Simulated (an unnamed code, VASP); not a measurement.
# TiO2 (I4_1/amd): VASP beside the unnamed code

One calculation is typed for both programs; each brings its own data sets. How far apart do they land? The cell is taken from a series of runs on this material, whose earlier steps may have relaxed, scaled, displaced or heated it; both programs get it as it stands.

Method: plane waves, with VASP 6.6.1 beside it; PBE0 form with 10 % exact exchange, in the unnamed code.

## Step 1: The structure

The cell holds 48 atoms: 16 Ti and 32 O. Its edges and angles: a = 7.597 Å, b = 7.597 Å, c = 9.703 Å, α = 90.0°, β = 90.0°, γ = 90.0°.

Coordinates:

```
Ti O
1.0
     7.59701    0.00000    0.00000
     0.00000    7.59701    0.00000
     0.00000    0.00000    9.70314
Ti O
16 32
Direct
  0.99932 0.00045 0.99998
  0.24950 0.25053 0.50000
  0.00069 0.24958 0.25000
  0.25050 0.99938 0.75000
  0.99935 0.50049 0.00001
  0.24952 0.75057 0.50001
  0.00069 0.74961 0.25002
  0.25045 0.49937 0.74998
  0.49933 0.00048 0.00002
  0.74951 0.25055 0.50000
  0.50071 0.24962 0.25001
  0.75046 0.99939 0.75000
  0.49931 0.50047 0.99996
  0.74949 0.75055 0.50002
  0.50070 0.74956 0.25000
  0.75050 0.49936 0.75000
  0.00009 0.25020 0.45494
  0.24984 0.00034 0.95492
  0.00049 0.00003 0.20493
  0.25012 0.24989 0.70493
  0.99951 0.25007 0.04508
  0.24989 0.99999 0.54507
  0.99990 0.99959 0.79508
  0.25016 0.24984 0.29508
  0.00009 0.75024 0.45494
  0.24982 0.50034 0.95492
  0.00049 0.50005 0.20492
  0.25013 0.74990 0.70492
  0.99951 0.75009 0.04506
  0.24988 0.49998 0.54507
  0.99991 0.49959 0.79505
  0.25017 0.74986 0.29508
  0.50009 0.25021 0.45492
  0.74983 0.00034 0.95493
  0.50050 0.00004 0.20491
  0.75011 0.24990 0.70494
  0.49949 0.25009 0.04507
  0.74986 0.99999 0.54508
  0.49991 0.99960 0.79507
  0.75017 0.24985 0.29508
  0.50008 0.75023 0.45494
  0.74985 0.50034 0.95492
  0.50050 0.50005 0.20494
  0.75011 0.74989 0.70492
  0.49950 0.75006 0.04507
  0.74987 0.49998 0.54507
  0.49990 0.49959 0.79508
  0.75016 0.74985 0.29508
```

## Step 2: VASP: single point, PBE0 form with 10 % exact exchange

With cell and atoms fixed, the geometry can't cause a difference; cores, projectors, grids and the points listed under the comparison can.

Lines of VASP's logs that name or quote its potential files are left out.

The run reads the wave functions of an earlier VASP run, which isn't shown here.

Contents of INCAR:

```
SYSTEM = TiO2
PREC = Accurate
ENCUT = 520
EDIFF = 1E-06
NELM = 100
ISMEAR = 0
SIGMA = 0.01
LREAL = Auto
ALGO = Normal
LHFCALC = .TRUE.
AEXX = 0.1
GGA = PE
LASPH = .TRUE.
NBANDS = 225
PRECFOCK = Fast
LORBIT = 11
LWAVE = .FALSE.
LCHARG = .FALSE.
ISIF = 2
```

Contents of POSCAR:

```
TiO2
1.0
    7.5970067400      0.0000000000      0.0000000000
    0.0000000000      7.5970067400      0.0000000000
    0.0000000000      0.0000000000      9.7031425600
Ti O
16 32
Direct
    0.9993205877      0.0004548982      0.9999770699
    0.2494961289      0.2505345960      0.4999976554
    0.0006884980      0.2495793142      0.2499976409
    0.2504986464      0.9993762846      0.7500036849
    0.9993458385      0.5004850689      0.0000117877
    0.2495177547      0.7505665066      0.5000056971
    0.0006913903      0.7496121002      0.2500239291
    0.2504516159      0.4993672790      0.7499751014
    0.4993283976      0.0004750166      0.0000166109
    0.7495117906      0.2505465095      0.5000031038
    0.5007081177      0.2496233365      0.2500131439
    0.7504615468      0.9993901276      0.7499965704
    0.4993061623      0.5004705150      0.9999633773
    0.7494942697      0.7505541501      0.5000207135
    0.5007035682      0.7495632450      0.2500031588
    0.7505035146      0.4993554402      0.7500017750
    0.0000857837      0.2502025785      0.4549414230
    0.2498449861      0.0003420633      0.9549155312
    0.0004936388      0.0000340306      0.2049294878
    0.2501230887      0.2498911958      0.7049272211
    0.9995098782      0.2500703286      0.0450794219
    0.2498904237      0.9999873630      0.5450696929
    0.9999033828      0.9995948811      0.7950770415
    0.2501573394      0.2498432041      0.2950773762
    0.0000867101      0.7502356718      0.4549367505
    0.2498197631      0.5003401842      0.9549249781
    0.0004942927      0.5000548141      0.2049195094
    0.2501271644      0.7498991903      0.7049229475
    0.9995071896      0.7500889562      0.0450633696
    0.2498801215      0.4999839437      0.5450697468
    0.9999148252      0.4995942928      0.7950499537
    0.2501692697      0.7498581334      0.2950786987
    0.5000859191      0.2502111238      0.4549219091
    0.7498270808      0.0003419102      0.9549273199
    0.5005045073      0.0000442063      0.2049071306
    0.7501139622      0.2498983597      0.7049358290
    0.4994948714      0.2500948823      0.0450710998
    0.7498644391      0.9999920872      0.5450795720
    0.4999149742      0.9995975588      0.7950683101
    0.7501730485      0.2498481294      0.2950786858
    0.5000844491      0.7502272969      0.4549366835
    0.7498517086      0.5003403686      0.9549171701
    0.5005027872      0.5000451833      0.2049391081
    0.7501104962      0.7498923135      0.7049214726
    0.4994981136      0.7500643441      0.0450703640
    0.7498730283      0.4999788564      0.5450664961
    0.4999034444      0.4995919867      0.7950832058
    0.7501614844      0.7498531732      0.2950814736
```

Contents of KPOINTS:

```
Automatic mesh
0
Gamma
1 1 1
0 0 0
```

PAW data sets: Ti_sv and O (PBE family, release 64).

Launch:

```console
$ export OMP_NUM_THREADS=3
$ mpirun -np 1 vasp_gam
```

Numbers of over 12 decimals in the logs are rounded to 6 here.

Output:

```text
[banner, memory and clock lines left out]
running    1 mpi-ranks, on    1 nodes
[...]
Offloading initialized ...    1 GPUs detected
[...]
LDA part: xc-table for (Slater+PW92), standard interpolation
 found WAVECAR, reading the header
 POSCAR, INCAR and KPOINTS ok, starting setup
[...]
reading WAVECAR
 the WAVECAR file was read successfully
 initial charge from wavefunction
 entering main loop
       N       E                     dE             d eps       ncg     rms          rms(c)
DAV:   1    -0.486693385596E+03   -0.48669E+03   -0.59145E+00   604   0.677E+00    0.560E+00
DAV:   2    -0.486262146434E+03    0.43124E+00   -0.22668E+00   652   0.600E+00    0.152E+00
DAV:   3    -0.486298425359E+03   -0.36279E-01   -0.17782E-01   644   0.107E+00    0.986E-01
DAV:   4    -0.486292278929E+03    0.61464E-02   -0.60006E-02   612   0.707E-01    0.430E-01
[...]
DAV:  13    -0.486292992430E+03   -0.19982E-05   -0.56682E-07   300   0.254E-03    0.580E-03
DAV:  14    -0.486292993540E+03   -0.11102E-05   -0.44026E-07   300   0.216E-03    0.375E-03
DAV:  15    -0.486292994156E+03   -0.61618E-06   -0.29505E-07   300   0.172E-03
   1 F= -.48629299E+03 E0= -.48629299E+03  d E =-.314695E-27
```

OUTCAR, selected parts (step 2):

```text
  Total      -24.7622770    -24.7788630     17.9031237      0.0099899      0.2427034      0.2794442
  in kB      -70.8441061    -70.8915580     51.2202813      0.0285809      0.6943670      0.7994811
  external PRESSURE =     -30.1717943 kB  Pullay stress =       0.0000000 kB

 POSITION                                       TOTAL-FORCE (eV/Angst)
 -----------------------------------------------------------------------------------
      7.59185      0.00346      9.70292        -0.001591      0.005173      0.002995
      1.89542      1.90331      4.85155        -0.002151      0.002214     -0.000823
      0.00523      1.89606      2.42576         0.002837     -0.005360     -0.002525
      1.90304      7.59227      7.27739         0.003360      0.002759      0.000881
      7.59204      3.80219      0.00011        -0.003962      0.002373      0.001509
      1.89559      5.70206      4.85163        -0.004558     -0.001179     -0.001452
      0.00525      5.69481      2.42602         0.000933     -0.005408     -0.000766
      1.90268      3.79370      7.27712         0.006506     -0.000533      0.001250
      3.79340      0.00361      0.00016        -0.002519      0.003186      0.000597
      5.69405      1.90340      4.85160        -0.004121      0.001582     -0.001068
      3.80388      1.89639      2.42591        -0.002122     -0.006546     -0.002858
      5.70126      7.59237      7.27732         0.006719      0.000317      0.001503
      3.79323      3.80208      9.70279         0.000047      0.003256      0.002957
      5.69391      5.70196      4.85177        -0.002960      0.000267     -0.002535
[...]
-----------------------------------------------------------------------------------
    total drift:                               -0.000456     -0.005964      0.001331

  FREE ENERGIE OF THE ION-ELECTRON SYSTEM (eV)
  ---------------------------------------------------
  free  energy   TOTEN  =      -486.2929941564 eV

  energy  without entropy=     -486.2929941564  energy(sigma->0) =     -486.29299416

[... 3 further parts left out ...]
[key lines of the parts left out:]
E-fermi :   2.5565
```

The run ends at a pressure of -3.02 GPa, with forces up to 0.12 eV/Å.

## Step 3: unnamed code: single point, PBE0 form with 10 % exact exchange

The unnamed code runs on its PAW soft_1 files.

The same cell, functional and mesh now go to the unnamed code.

Contents of input.yaml:

```yaml
crystal:
  checkpoint: "../host.hyb2.run"
basis:
  ecutwfc: 420.0
  ecutrho_ratio: 4
  xc_grid: 2
  fft_grid_basis: typed
  precision: f64
kpoints:
  mp_grid: { grid: [1, 1, 1] }
hamiltonian:
  xc: { preset: pbe0, exx: 0.1 }
  pseudopotentials:
    kind: paw
    paw: { folder: soft_1, O: "soft_1/O.paw", Ti: "soft_1/Ti.paw" }
scf:
  max_iter: 100
  occupations: { method: fixed }
output:
  eigenvalues: true
checkpoint:
  write: "../edges.hyb2.run"
  compress: false
  write_wavefunctions: false
  write_every: 100000
```

Launch:

```console
$ dft run input.yaml --threads 8 --pin off --max-ram 17899MiB --backend cpu --events-out ev --progress --plain --runs-dir out
```

Output:

```text
crystal.checkpoint: the structure is that of <dir>, a `scf` run: its result, under {"exchange":"pbe","correlation":"pbe","exx":{"coeff":0.1,"omega":null}} at a charge of 0 e; 48 atoms read, 0 with a starting moment; no density is read with it (checkpoint.read); crystal.structure_sha256 for this input is
Engine: dft, aarch64-unknown-linux-gnu
Pseudopotentials: kind: paw
Pseudopotential: Ti, paw, valence charge 12, recommended cutoff 420 eV (normal), soft_1/Ti.paw
Pseudopotential: O, paw, valence charge 6, recommended cutoff 420 eV (normal), soft_1/O.paw
Functional definition: unnamed
  parameter a_1 = 0.1
  exchange = (1 - a_1)*pbe_x + a_1*exact_x
  correlation = pbe_c
davidson cushion auto → on  (no smearing: the cushion is to keep the highest requested band from converging to the state above it; pin scf.eigensolver.cushion to override)
Crystal: 48 atoms, lattice volume = 560.012 Å³
Basis set: ecut = 420 eV, 10937 PW (Γ), exchange–correlation on 108×108×144 points (8 copies of the dense FFT grid, shifted against one another)
Bands: 240, of which v1, the nominal top of the filled ones, is band 192 counted from 1 (191 counted from 0)
Symmetry: 1 space group operations
Space group: P1 (ITA 1), of the structure as read, at distance tolerance 8.2e-5 Å
k-points: 1
Non-local potential: Ti, projectors of the file, l = 0: 3, l = 1: 2, l = 2: 3, l = 3: 1
Non-local potential: O, projectors of the file, l = 0: 2, l = 1: 2, l = 2: 1
PAW form: soft (Blöchl's): semilocal exchange-correlation on the pseudo side does not see the compensation charge
PAW frozen core: Ti, regenerated for the run's functional, and the local potential with it (the file was generated under x = pbe(κ = 0.804, μ = 0.219515), c = pbe(β = 0.066725))
PAW frozen core: O, regenerated for the run's functional, and the local potential with it (the file was generated under x = pbe(κ = 0.804, μ = 0.219515), c = pbe(β = 0.066725))
PAW one-centre angular grid: Ti, 590 points (default); XC on 64 Gauss nodes
PAW one-centre angular grid: O, 110 points (default); XC on 64 Gauss nodes
Initial density: superposition of atomic densities (chi_scale 0.1, normalization cell, long waves kept (reshape's long-wave potential 0.00 eV rms))
Initial wavefunctions: pseudopotential atomic-orbital guess
Functional: x = pbe(κ = 0.804, μ = 0.219515), c = pbe(β = 0.066725), warm-up for x = 0.9 pbe(κ = 0.804, μ = 0.219515) + 0.1 exact, c = pbe(β = 0.066725)
SCF iter   1: F=—  HF=-58223.536807 eV  |F-HF|=—  |Δ(HF+E_count)|=         —  Δρ=6.02e-2  dr2=2.26e1  ethr=1.00e-1  ⟨swp⟩=4.0  Hψ=701  notcnv=0
preconditioner: auto → none  [insulator: Δε(μ)=2.478 eV  Ē_g=9.843 eV  n_scr=146 (ndim 8)  ℏωp=25.1 eV  f_vac=0.000]
SCF iter   2: F=—  HF=-58223.307188 eV  |F-HF|=—  |Δ(HF+E_count)|=   2.30e-1  Δρ=6.07e-2  dr2=1.65e1  ethr=5.88e-3  ⟨swp⟩=4.0  Hψ=697  notcnv=0
SCF iter   3: F=—  HF=-58222.009593 eV  |F-HF|=—  |Δ(HF+E_count)|=    1.30e0  Δρ=3.36e-2  dr2=6.90e0  ethr=4.30e-3  ⟨swp⟩=4.0  Hψ=611  notcnv=0
SCF iter   4: F=—  HF=-58221.457827 eV  |F-HF|=—  |Δ(HF+E_count)|=   5.52e-1  Δρ=1.73e-2  dr2=1.85e0  ethr=1.80e-3  ⟨swp⟩=2.0  Hψ=528  notcnv=0
iter 5 solved again at ethr=1.74e-5 eV; its pass at ethr=4.81e-4 eV (dr2=6.68e-2 eV) is discarded
SCF iter   5: F=—  HF=-58221.340164 eV  |F-HF|=—  |Δ(HF+E_count)|=   1.18e-1  Δρ=3.40e-3  dr2=6.61e-2  ethr=1.74e-5  ⟨swp⟩=3.0  Hψ=1115  notcnv=0
SCF iter   6: F=—  HF=-58221.344350 eV  |F-HF|=—  |Δ(HF+E_count)|=   4.19e-3  Δρ=9.43e-4  dr2=7.02e-3  ethr=1.72e-5  ⟨swp⟩=4.0  Hψ=560  notcnv=0
SCF iter   7: F=—  HF=-58221.344379 eV  |F-HF|=—  |Δ(HF+E_count)|=   2.93e-5  Δρ=4.72e-4  dr2=1.79e-3  ethr=1.83e-6  ⟨swp⟩=4.0  Hψ=661  notcnv=0
SCF iter   8: F=-58221.344185 eV  HF=-58221.344301 eV  |F-HF|=1.16e-4  |Δ(HF+E_count)|=   7.79e-5  Δρ=1.93e-4  dr2=1.78e-4  ethr=4.66e-7  ⟨swp⟩=3.0  Hψ=540  notcnv=0
SCF 1 stopped early in 8 iterations: F = -58221.344185 eV  dr2 = 1.78e-4
  greatest PAW one-centre occupation: 0.999 electrons in one spin orbital (limit 2), on the Ti atom at site 0 (counted from 0), in its partial waves of l = 0
Initial density: handed on by an earlier stage of this run
Initial wavefunctions: those handed on with the density
Functional: x = 0.9 pbe(κ = 0.804, μ = 0.219515) + 0.1 exact, c = pbe(β = 0.066725)
Exchange kernel: α = 0.1000, full range, Wigner–Seitz truncation, v(0) = 2313.2556 eV·Å³, q-mesh 1×1×1, nearest image of the exchange supercell L = 7.60 Å, pair-density grid 36×36×45, without the augmentation charges, whose exchange is taken in its separable form (sized by the pseudopotential files, 50×50×72 at the most)
Frozen-core exchange: fock
SCF iter   1: F=—  HF=-58218.797280 eV  |F-HF|=—  |Δ(HF+E_count)|=         —  Δρ=1.71e-2  dr2=2.25e0  ethr=4.65e-7  ⟨swp⟩=7.0  Hψ=1357  notcnv=0
preconditioner: auto → none  [insulator: Δε(μ)=3.513 eV  Ē_g=11.178 eV  n_scr=146 (ndim 8)  ℏωp=25.1 eV  f_vac=0.108]
[...]
SCF iter   3: F=—  HF=-58218.325847 eV  |F-HF|=—  |Δ(HF+E_count)|=   3.38e-2  Δρ=1.19e-3  dr2=1.20e-2  ethr=4.65e-7  ⟨swp⟩=5.0  Hψ=927  notcnv=0
SCF iter   4: F=—  HF=-58218.330289 eV  |F-HF|=—  |Δ(HF+E_count)|=   4.44e-3  Δρ=1.90e-3  dr2=3.37e-2  ethr=4.65e-7  ⟨swp⟩=5.0  Hψ=913  notcnv=0  recentre
SCF iter   5: F=—  HF=-58218.323438 eV  |F-HF|=—  |Δ(HF+E_count)|=   6.85e-3  Δρ=2.22e-4  dr2=2.93e-4  ethr=4.65e-7  ⟨swp⟩=4.0  Hψ=855  notcnv=0
SCF iter   6: F=—  HF=-58218.323883 eV  |F-HF|=—  |Δ(HF+E_count)|=   4.46e-4  Δρ=2.70e-4  dr2=3.64e-4  ethr=6.79e-8  ⟨swp⟩=3.0  Hψ=641  notcnv=0
SCF iter   7: F=-58218.323803 eV  HF=-58218.323804 eV  |F-HF|=7.98e-7  |Δ(HF+E_count)|=   7.95e-5  Δρ=3.71e-5  dr2=1.10e-5  ethr=6.79e-8  ⟨swp⟩=4.0  Hψ=586  notcnv=0
SCF 2 stopped early in 7 iterations: F = -58218.323803 eV  dr2 = 1.10e-5
  greatest PAW one-centre occupation: 0.999 electrons in one spin orbital (limit 2), on the Ti atom at site 36 (counted from 0), in its partial waves of l = 0
hybrid outer 1: dexx = +3.572e-2 eV, tail = 3.63e-5 eV
Exchange kernel: α = 0.1000, full range, Wigner–Seitz truncation, v(0) = 2313.2556 eV·Å³, q-mesh 1×1×1, nearest image of the exchange supercell L = 7.60 Å, pair-density grid 36×36×45, without the augmentation charges, whose exchange is taken in its separable form (sized by the pseudopotential files, 50×50×72 at the most)
Frozen-core exchange: fock
SCF iter   1: F=—  HF=-58218.323439 eV  |F-HF|=—  |Δ(HF+E_count)|=         —  Δρ=2.34e-5  dr2=3.63e-6  ethr=4.72e-8  ⟨swp⟩=3.0  Hψ=529  notcnv=0
preconditioner: auto → none  [insulator: Δε(μ)=3.145 eV  Ē_g=10.859 eV  n_scr=146 (ndim 8)  ℏωp=25.1 eV  f_vac=0.108]
iter 2 solved again at ethr=8.30e-11 eV; its pass at ethr=9.01e-10 eV (dr2=3.19e-7 eV) is discarded
SCF iter   2: F=—  HF=-58218.323438 eV  |F-HF|=—  |Δ(HF+E_count)|=   1.20e-7  Δρ=9.92e-6  dr2=3.64e-7  ethr=8.30e-11  ⟨swp⟩=2.0  Hψ=1270  notcnv=0
SCF iter   3: F=—  HF=-58218.323438 eV  |F-HF|=—  |Δ(HF+E_count)|=   2.74e-9  Δρ=5.40e-6  dr2=1.71e-7  ethr=8.30e-11  ⟨swp⟩=3.0  Hψ=674  notcnv=0
SCF iter   4: F=-58218.323438 eV  HF=-58218.323438 eV  |F-HF|=1.72e-8  |Δ(HF+E_count)|=   9.52e-9  Δρ=2.33e-6  dr2=6.14e-8  ethr=3.36e-11  ⟨swp⟩=3.0  Hψ=569  notcnv=0
SCF 3 converged in 4 iterations: F = -58218.323438 eV  dr2 = 6.14e-8
  greatest PAW one-centre occupation: 0.999 electrons in one spin orbital (limit 2), on the Ti atom at site 26 (counted from 0), in its partial waves of l = 0
hybrid outer 2: dexx = +4.526e-7 eV, tail = 1.27e-7 eV, Δε = 5.72e-4 eV (about 3.70e-5 eV left of the loop's levels)
the search or the solves at the SCF's close seem to have found levels that the self-consistency loop had missed (the run counts 2). By its estimate they hold under 1e-12 electrons; where the run keeps them, the occupations were computed again with them
hybrid SCF converged: 2 outer / 11 inner (+8 warm-up), last move |dexx| = 4.53e-7 eV, tail = 1.27e-7 eV
Stability not checked: this state was not tested for a lower state beside it, because the functional holds exact exchange (a hybrid, or Hartree-Fock), whose exchange loop this test does not read (fock_operator; see scf.lower_state_search)
Free energy (F): -58218.323439 eV
Frozen-core exchange: fock
Harris-Foulkes:  -58218.323439 eV  (|F-HF|=1.72e-8)
Internal energy: -58218.323439 eV  (E = F + TS)
E sigma→0 (E₀):  -58218.323439 eV
Fermi energy:    6.249119 eV
--- Per-component energies (eV) ---
  E_band       = -4232.672667
  E_kinetic    = 9849.669533
  E_local      = -29823.592273  (includes V_loc(G=0)·N_el)
  E_nonlocal   = 2547.683161
  E_hartree    = 11468.090708
  E_xc         = -3784.156349
  E_vxc        = -4788.032043  (∫ρ·V_xc dr)
  E_exx        = -564.784687  (= α·E_x^exact, valence–valence)
  E_paw        = -21641.394513  (= ΣΔE_a)
  E_vpaw       = -3825.045259  (= ΣTr[D̂ρ^β])
  E_aug_tail   = 0.023650  (compensation charges beyond the density's cutoff)
  E_ewald      = -26268.445700
  E_core_change = -1.416969  (= ΣΔE_core)
  E_smearing   = -0.000000  (= −TS)
  E_closure    = -0.000000  (closes the sum)
  Σ components = -58218.323439   (vs F -58218.323439, Δ=-7.28e-12)
--- Band table (eV) ---
  k-point 0: bands = [... 188 lower, 6.2477, 6.2478, 6.2481, 6.2491, 9.3941, 9.7372, 9.7374, 10.1039, ... 44 higher]
```

Run time: 30 s. Hardware: 8 threads of Arm Neoverse V2, shared host; peak memory 1.3 GiB.

## Step 4: Side by side

Known differences besides the potentials themselves: exact exchange at q = 0 is treated differently, which shows on coarse meshes; VASP keeps PBE cores, the unnamed code makes them for the functional; fixed occupations in the unnamed code, narrow Gaussian smearing in VASP; the cutoff is 420 eV in the unnamed code and 520 eV in VASP (PREC = Accurate, projectors in real space); VASP takes a coarser grid for exact exchange (PRECFOCK = Fast). Total energies have different zeros and are not compared.

The two programs side by side:

| quantity | unnamed code | VASP | difference |
| --- | --- | --- | --- |
| gap on the k mesh (eV) | 3.145 | 3.158 | -0.013 |

A gap on the mesh is an upper bound, since the band edges may lie between its points.

## Step 5: Results

- difference in gap on the k mesh (single point, PBE0 form with 10 % exact exchange): -0.013 eV

The difference in gap on the k mesh is -0.013 eV (single point, PBE0 form with 10 % exact exchange), within the 0.08 eV picked in this series as the mark of a large difference. How closely two codes agree says nothing of how well the functional describes the real material.

[Lines on the potential files, build, host, timing and source positions are cut from VASP's logs without a mark.]

[Logs are printed without paths, hosts, clocks, repeated set-up lines and the standing remarks that a program may print on its own settings, such as how far it seeks lower states.]

[Hosts, paths, dates, database ids (printed as entryN), source tags and the programs' standing remarks are cut or masked in the printed files.]

[VASP runs that did not converge can be left out without a line of their own.]
